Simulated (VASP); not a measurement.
# PC30 (a cell with a defect) in VASP: settings compared, part 3 of 4

VASP 6.6.1. Earlier steps stand in the parts before.

### 4 Single point, LDA

Input file INCAR:

```
PREC = Accurate ; ENCUT = 520
EDIFF = 1E-6 ; ISMEAR = -1
SIGMA = 0.01 ; LREAL = Auto
LASPH = T ; NELM = 120
ALGO = Normal ; ISIF = 2
LWAVE = F ; LCHARG = F
NELECT = 126.0 ; NBANDS = 84
GGA_COMPAT = F
```

Input file KPOINTS:

```
Automatic mesh
0
Gamma
  1 1 1
  0.25 0.25 0.25
```

Input file POSCAR:

```
PC30
1.0
   -3.5716218665      3.5716218665      3.5716218665
    3.5716218665     -3.5716218665      3.5716218665
    3.5716218665      3.5716218665     -3.5716218665
C P
30 1
Direct
    0.0074350511      0.0093279281      0.0072523870
    0.0074282876      0.2562998057      0.7602529252
    0.0029763474      0.5046001864      0.5084730545
    0.0029775351      0.7575308185      0.2555425725
    0.2540414251      0.0033390432      0.7542801893
    0.2557252799      0.2518517335      0.5084672863
    0.2557297443      0.7575273717      0.0027983383
    0.4902781310     -0.0006182386      0.4901000831
    0.5086463911      0.2518504224      0.2555373908
    0.5086534525      0.5046005335      0.0027970602
    0.4902701716      0.7391408079      0.7503224367
    0.7544641170      0.0033383052      0.2538603442
    0.7604577114      0.2563068334      0.0072525525
    0.7544605495      0.5029104380      0.7542781787
    0.7505078419      0.7391392105      0.4900930841
    0.0001032600      0.0020025094      0.7529449589
    0.0060894571      0.2549597537      0.5063192699
    0.0100339922      0.5191553425      0.2701034125
    0.0060848226      0.7553749485      0.0058987970
    0.2518906763      0.0064389615      0.5046372160
    0.2702677749      0.2589029900      0.2700871531
    0.2702765482      0.5191474843      0.0098501741
    0.2518955115      0.7537044143      0.7573827538
    0.5048229749      0.0064403506      0.2517147602
    0.5065095467      0.2549604425      0.0059054021
    0.5048288635      0.5007651463      0.7573826696
    0.7531251945      0.0019955593     -0.0000851137
    0.7531259671      0.2489786581      0.7529406796
    0.7575603911      0.5007571528      0.5046402095
    0.7575623701      0.7536995969      0.2517142051
    0.3802674031      0.6291314106      0.3801013466
```

Potentials or basis: VASP PAW LDA potentials, release 64 (C, P).

Started as:

```sh
cat potpaw_LDA.64/C/POTCAR potpaw_LDA.64/P/POTCAR > POTCAR
mpirun -np 1 vasp_std > vasp.out
```

OUTCAR:

```text
PREC = Accurate
   ENCUT = 520
   EDIFF = 1E-6
   ISMEAR = -1
   LREAL = Auto
   LASPH = T
   NELM = 120
   ISIF = 2
   NELECT = 126.0

 ion  position               nearest neighbor table
   1  0.007  0.009  0.007-  27 1.54  16 1.54  19 1.57  21 1.60
   2  0.007  0.256  0.760-  16 1.54  28 1.54  17 1.57  22 1.60
   3  0.003  0.505  0.508-  29 1.50  18 1.52  23 1.54  17 1.55
   4  0.003  0.758  0.256-  30 1.50  18 1.52  20 1.54  19 1.55
   5  0.254  0.003  0.754-  23 1.55  20 1.55  25 1.56  16 1.57
   6  0.256  0.252  0.508-  20 1.50  21 1.52  26 1.54  17 1.55
[... 22 lines left out ...]
  29  0.758  0.501  0.505-   3 1.50  15 1.52   9 1.54  14 1.55
  30  0.758  0.754  0.252-   4 1.50  15 1.52  10 1.54  12 1.55
  31  0.380  0.629  0.380-  11 1.95  21 1.95  18 1.95  15 1.95   8 1.95  22 1.95

  LATTYP: Found a body centered cubic cell.
 ALAT       =     7.1432437330

  Lattice vectors:

 A1 = (  -3.5716218665,   3.5716218665,   3.5716218665)
 A2 = (   3.5716218665,  -3.5716218665,   3.5716218665)
 A3 = (   3.5716218665,   3.5716218665,  -3.5716218665)

Analysis of symmetry for initial positions (statically):
=====================================================================
 Subroutine PRICEL returns:
 Original cell was already a primitive cell.

 Routine SETGRP: Setting up the symmetry group for a
 body centered cubic supercell.

 Subroutine GETGRP returns: Found  1 space group operations
 (whereof  1 operations were pure point group operations)
 out of a pool of 48 trial point group operations.

The static configuration has the point symmetry C_1 .

Analysis of symmetry for dynamics (positions and initial velocities):
=====================================================================
 Subroutine PRICEL returns:
 Original cell was already a primitive cell.

 Routine SETGRP: Setting up the symmetry group for a
 body centered cubic supercell.

 Subroutine GETGRP returns: Found  1 space group operations
 (whereof  1 operations were pure point group operations)
 out of a pool of 48 trial point group operations.

The dynamic configuration has the point symmetry C_1 .

 Subroutine INISYM returns: Found  1 space group operations
 (whereof  1 operations are pure point group operations),
 and found     1 'primitive' translations

----------------------------------------------------------------------------------------

                                     Primitive cell

  volume of cell :     182.2453

  direct lattice vectors                    reciprocal lattice vectors
    -3.571621867  3.571621867  3.571621867     0.000000000  0.139992423  0.139992423
     3.571621867 -3.571621867  3.571621867     0.139992423  0.000000000  0.139992423
     3.571621867  3.571621867 -3.571621867     0.139992423  0.139992423  0.000000000

  length of vectors
     6.186230538  6.186230538  6.186230538     0.197979184  0.197979184  0.197979184

  position of ions in fractional coordinates (direct lattice)
     0.007435051  0.009327928  0.007252387
     0.007428288  0.256299806  0.760252925
     0.002976347  0.504600186  0.508473055
     0.002977535  0.757530819  0.255542572
     0.254041425  0.003339043  0.754280189
     0.255725280  0.251851733  0.508467286
[... 23 lines left out ...]
     0.757562370  0.753699597  0.251714205
     0.380267403  0.629131411  0.380101347

  ion indices of the primitive-cell ions
   primitive index   ion index
                 1           1
                 2           2
                 3           3
                 4           4
                 5           5
                 6           6
[... 23 lines left out ...]
                30          30
                31          31

----------------------------------------------------------------------------------------

 KPOINTS: Automatic mesh

Automatic generation of k-mesh.
 Grid dimensions read from file:
 generate k-points for:    1    1    1

 Generating k-lattice:

  Cartesian coordinates                     Fractional coordinates (reciprocal lattice)
     0.000000000  0.139992423  0.139992423     1.000000000  0.000000000  0.000000000
     0.139992423  0.000000000  0.139992423     0.000000000  1.000000000  0.000000000
     0.139992423  0.139992423  0.000000000     0.000000000  0.000000000  1.000000000

  Length of vectors
     0.197979184  0.197979184  0.197979184

  Shift w.r.t. Gamma in fractional coordinates (k-lattice)
     0.250000000  0.250000000  0.250000000

 Subroutine IBZKPT returns following result:
 ===========================================

 Found      1 irreducible k-points:

 Following reciprocal coordinates:
            Coordinates               Weight
  0.250000  0.250000  0.250000      2.000000
   k-points           NKPTS =      1   k-points in BZ     NKDIM =      1   number of bands    NBANDS=     84
   number of dos      NEDOS =    301   number of ions     NIONS =     31
   total plane-waves  NPLWV = 110592
   dimension x,y,z NGX =    48 NGY =   48 NGZ =   48
   dimension x,y,z NGXF=    96 NGYF=   96 NGZF=   96
   ions per type =              30   1
   NGX,Y,Z   is equivalent  to a cutoff of  12.90, 12.90, 12.90 a.u.
   NGXF,Y,Z  is equivalent  to a cutoff of  25.80, 25.80, 25.80 a.u.
 SYSTEM =  unknown system
   PREC   = accura    normal or accurate (medium, high low for compatibility)
   ISTART =      0    job   : 0-new  1-cont  2-samecut
   ICHARG =      2    charge: 1-file 2-atom 10-const
   ISPIN  =      1    spin polarized calculation?
   LNONCOLLINEAR =      F non collinear calculations
   LSORBIT =      F    spin-orbit coupling
   LASPH  =      T    aspherical Exc in radial PAW
   ENCUT  =  520.0 eV  38.22 Ry    6.18 a.u.  11.50 11.50 11.50*2*pi/ulx,y,z
   NELM   =    120;   NELMIN=  2; NELMDL= -5     # of ELM steps
   EDIFF  = 0.1E-05   stopping-criterion for ELM
   LREAL  =      T    real-space projection
   EDIFFG = 0.1E-04   stopping-criterion for IOM
   NSW    =      0    number of steps for IOM
   IBRION =     -1    ionic relax: 0-MD 1-quasi-New 2-CG
   NFREE  =      0    steps in history (QN), initial steepest desc. (CG)
   ISIF   =      2    stress and relaxation
   ISYM   =      2    0-nonsym 1-usesym 2-fastsym
   POTIM  = 0.5000    time-step for ionic-motion
   TEBEG  =    0.0;   TEEND  =   0.0 temperature during run
   PSTRESS=    0.0 pullay stress
   NELECT =     126.0000    total number of electrons
   NUPDOWN=      -1.0000    fix difference up-down
   EMIN   =  10.00;   EMAX   =-10.00  energy-range for DOS
   EFERMI =   0.00;   METHOD = LEGACY
   ISMEAR =    -1;   SIGMA  =   0.01  broadening in eV -4-tet -1-fermi 0-gaus
   EFERMI_NEDOS =   21; number of points for ismear=-14 and -15
   IALGO  =     38    algorithm
   IMIX   =      4    mixing-type and parameters
     AMIX     =   0.40;   BMIX     =  1.00
     AMIX_MAG =   1.60;   BMIX_MAG =  1.00
  volume/ion in A,a.u.               =       5.88        39.67
  Fermi-wavevector in a.u.,A,eV,Ry     =   1.447592  2.735552 28.511320  2.095523
  Thomas-Fermi vector in A             =   2.565529
   LORBIT       =      0    0 simple, 1 ext, 2 COOP (PROOUT), +10 PAW based schemes
   GGA     = CA    functional components
   LHFCALC =     F    Hartree Fock is set to
   AEXX    =    0.0000 exact exchange contribution
   IVDW    =     0    specifies the selected vdW correction
   LEPSILON=     F    determine dielectric tensor
   LRPA    =     F    only Hartree local field effects (RPA)
 non-spin polarized calculation
  energy-cutoff  :      520.00
  volume of cell :      182.25
 maximum number of plane-waves:      4904
 NGX is ok and might be reduce to    48
   NGX = 23   NGY = 23   NGZ = 23

 number of electron     126.0000003 magnetization

 Free energy of the ion-electron system (eV)
  ---------------------------------------------------
  ext. energy  EPLUGINS =         0.00000000
  ---------------------------------------------------
  free energy    TOTEN  =      -292.78292891 eV

  energy without entropy =     -292.78292891  energy(sigma->0) =     -292.78292891

 E-fermi :  10.3245     XC(G=0): -13.4511

 val. band max:       10.0335372914   @ k =   0.2500   0.2500   0.2500
 cond. band min:      13.9970465474   @ k =   0.2500   0.2500   0.2500
 fundamental gap:      3.9635092561
 Fermi energy:        10.3244907990

 k-point     1 :       0.2500    0.2500    0.2500
  band No.  band energies     occupation
      1      -9.9058      2.00000
      2      -9.9057      2.00000
      3      -9.6978      2.00000
      4      -9.1312      2.00000
      5      -5.8303      2.00000
      6      -5.6769      2.00000
[... 67 lines left out ...]
     74      16.1294      0.00000
     75      16.1295      0.00000
 [bands above 75 left out]

------------------------ aborting loop because EDIFF is reached ----------------------------------------

  FORCE on cell =-STRESS in cart. coord.  units (eV):
  Direction    XX          YY          ZZ          XY          YZ          ZX
  --------------------------------------------------------------------------------------
  -------------------------------------------------------------------------------------
  Total        3.8786915      3.8944691      3.8740199    -16.0438356    -16.0405636    -16.0267639
  in kB       34.0988250     34.2375303     34.0577553   -141.0465198   -141.0177548   -140.8964371
  external PRESSURE =      34.1313702 kB  Pullay stress =       0.0000000 kB

 VOLUME and BASIS-vectors are now :
 -----------------------------------------------------------------------------
  energy-cutoff  :      520.00
  volume of cell :      182.25
      direct lattice vectors                 reciprocal lattice vectors
    -3.571621867  3.571621867  3.571621867     0.000000000  0.139992423  0.139992423
     3.571621867 -3.571621867  3.571621867     0.139992423  0.000000000  0.139992423
     3.571621867  3.571621867 -3.571621867     0.139992423  0.139992423  0.000000000

 POSITION                                       TOTAL-FORCE (eV/Angst)
 -----------------------------------------------------------------------------------
      0.03266      0.01914      0.03397        -0.002632     -0.006804     -0.001320
      3.60421      1.82646     -1.77340         0.001332      0.000883     -0.006750
      3.60768      0.02446     -0.00320         0.003154     -0.004707      0.011376
      3.60768     -1.78228      1.80355         0.003336      0.011913     -0.003064
      1.79859      3.58942     -1.77474         0.004853      0.002197     -0.001670
      1.80222      1.82989     -0.00318        -0.001218      0.000579      0.010927
[... 23 lines left out ...]
      0.88523      0.91282      4.49863        -0.003544      0.007521     -0.007952
      2.24643      0.46873      2.24761        -0.001927     -0.005333      0.001811
 -----------------------------------------------------------------------------------
    total drift:                                0.062214      0.086681      0.058582

  FREE ENERGIE OF THE ION-ELECTRON SYSTEM (eV)
  ---------------------------------------------------
  free  energy   TOTEN  =      -292.7829289147 eV

  energy  without entropy=     -292.7829289147  energy(sigma->0) =     -292.78292891
```

It took 29 s on 1 thread of Intel Xeon Platinum 8488C (Sapphire Rapids), shared host; peak memory 0.24 GiB.

Results:

```
Free energy   : -292.7829 eV
Largest force : 0.127 eV/Å
```

Forces on the atoms (eV/Å):
```
C   -0.003 -0.007 -0.001
C    0.001  0.001 -0.007
C    0.003 -0.005  0.011
C    0.003  0.012 -0.003
C    0.005  0.002 -0.002
C   -0.001  0.001  0.011
C   -0.004  0.012  0.004
C    0.059 -0.094  0.062
C    0.011  0.001 -0.002
C    0.010 -0.005  0.002
C    0.062  0.058 -0.086
C   -0.002  0.002  0.005
C   -0.006 -0.001 -0.001
C    0.000  0.006  0.000
C   -0.085  0.057  0.063
C    0.007 -0.003 -0.001
C    0.003  0.006 -0.002
C    0.080 -0.065 -0.068
C    0.005  0.002  0.005
C   -0.009  0.001  0.005
C   -0.064  0.082 -0.064
C   -0.066 -0.063  0.081
C   -0.008  0.008 -0.003
C    0.004  0.001 -0.012
C    0.000  0.006  0.005
C    0.006 -0.014 -0.005
C   -0.001 -0.002  0.008
C   -0.001  0.012 -0.003
C   -0.004 -0.012  0.005
C   -0.004  0.008 -0.008
P   -0.002 -0.005  0.002
```

Levels at points of the mesh, in eV from the Fermi level:
| k point | band 60 | band 61 | band 62 | band 63 | band 64 | band 65 | band 66 | band 67 |
| --- | --- | --- | --- | --- | --- | --- | --- | --- |
| (0.25, 0.25, 0.25) | -1.89 | -1.89 | -0.29 | -0.29 | 3.67 | 5.07 | 5.07 | 5.20 |

Caveat: the k points lie up to 1.24 Å⁻¹ apart; the cell carries a net charge on a neutralising background, which shifts energy and pressure; the cell is charged against a uniform background, so pressure and absolute levels hang on convention.

(Part 3 of 4 ends here.)
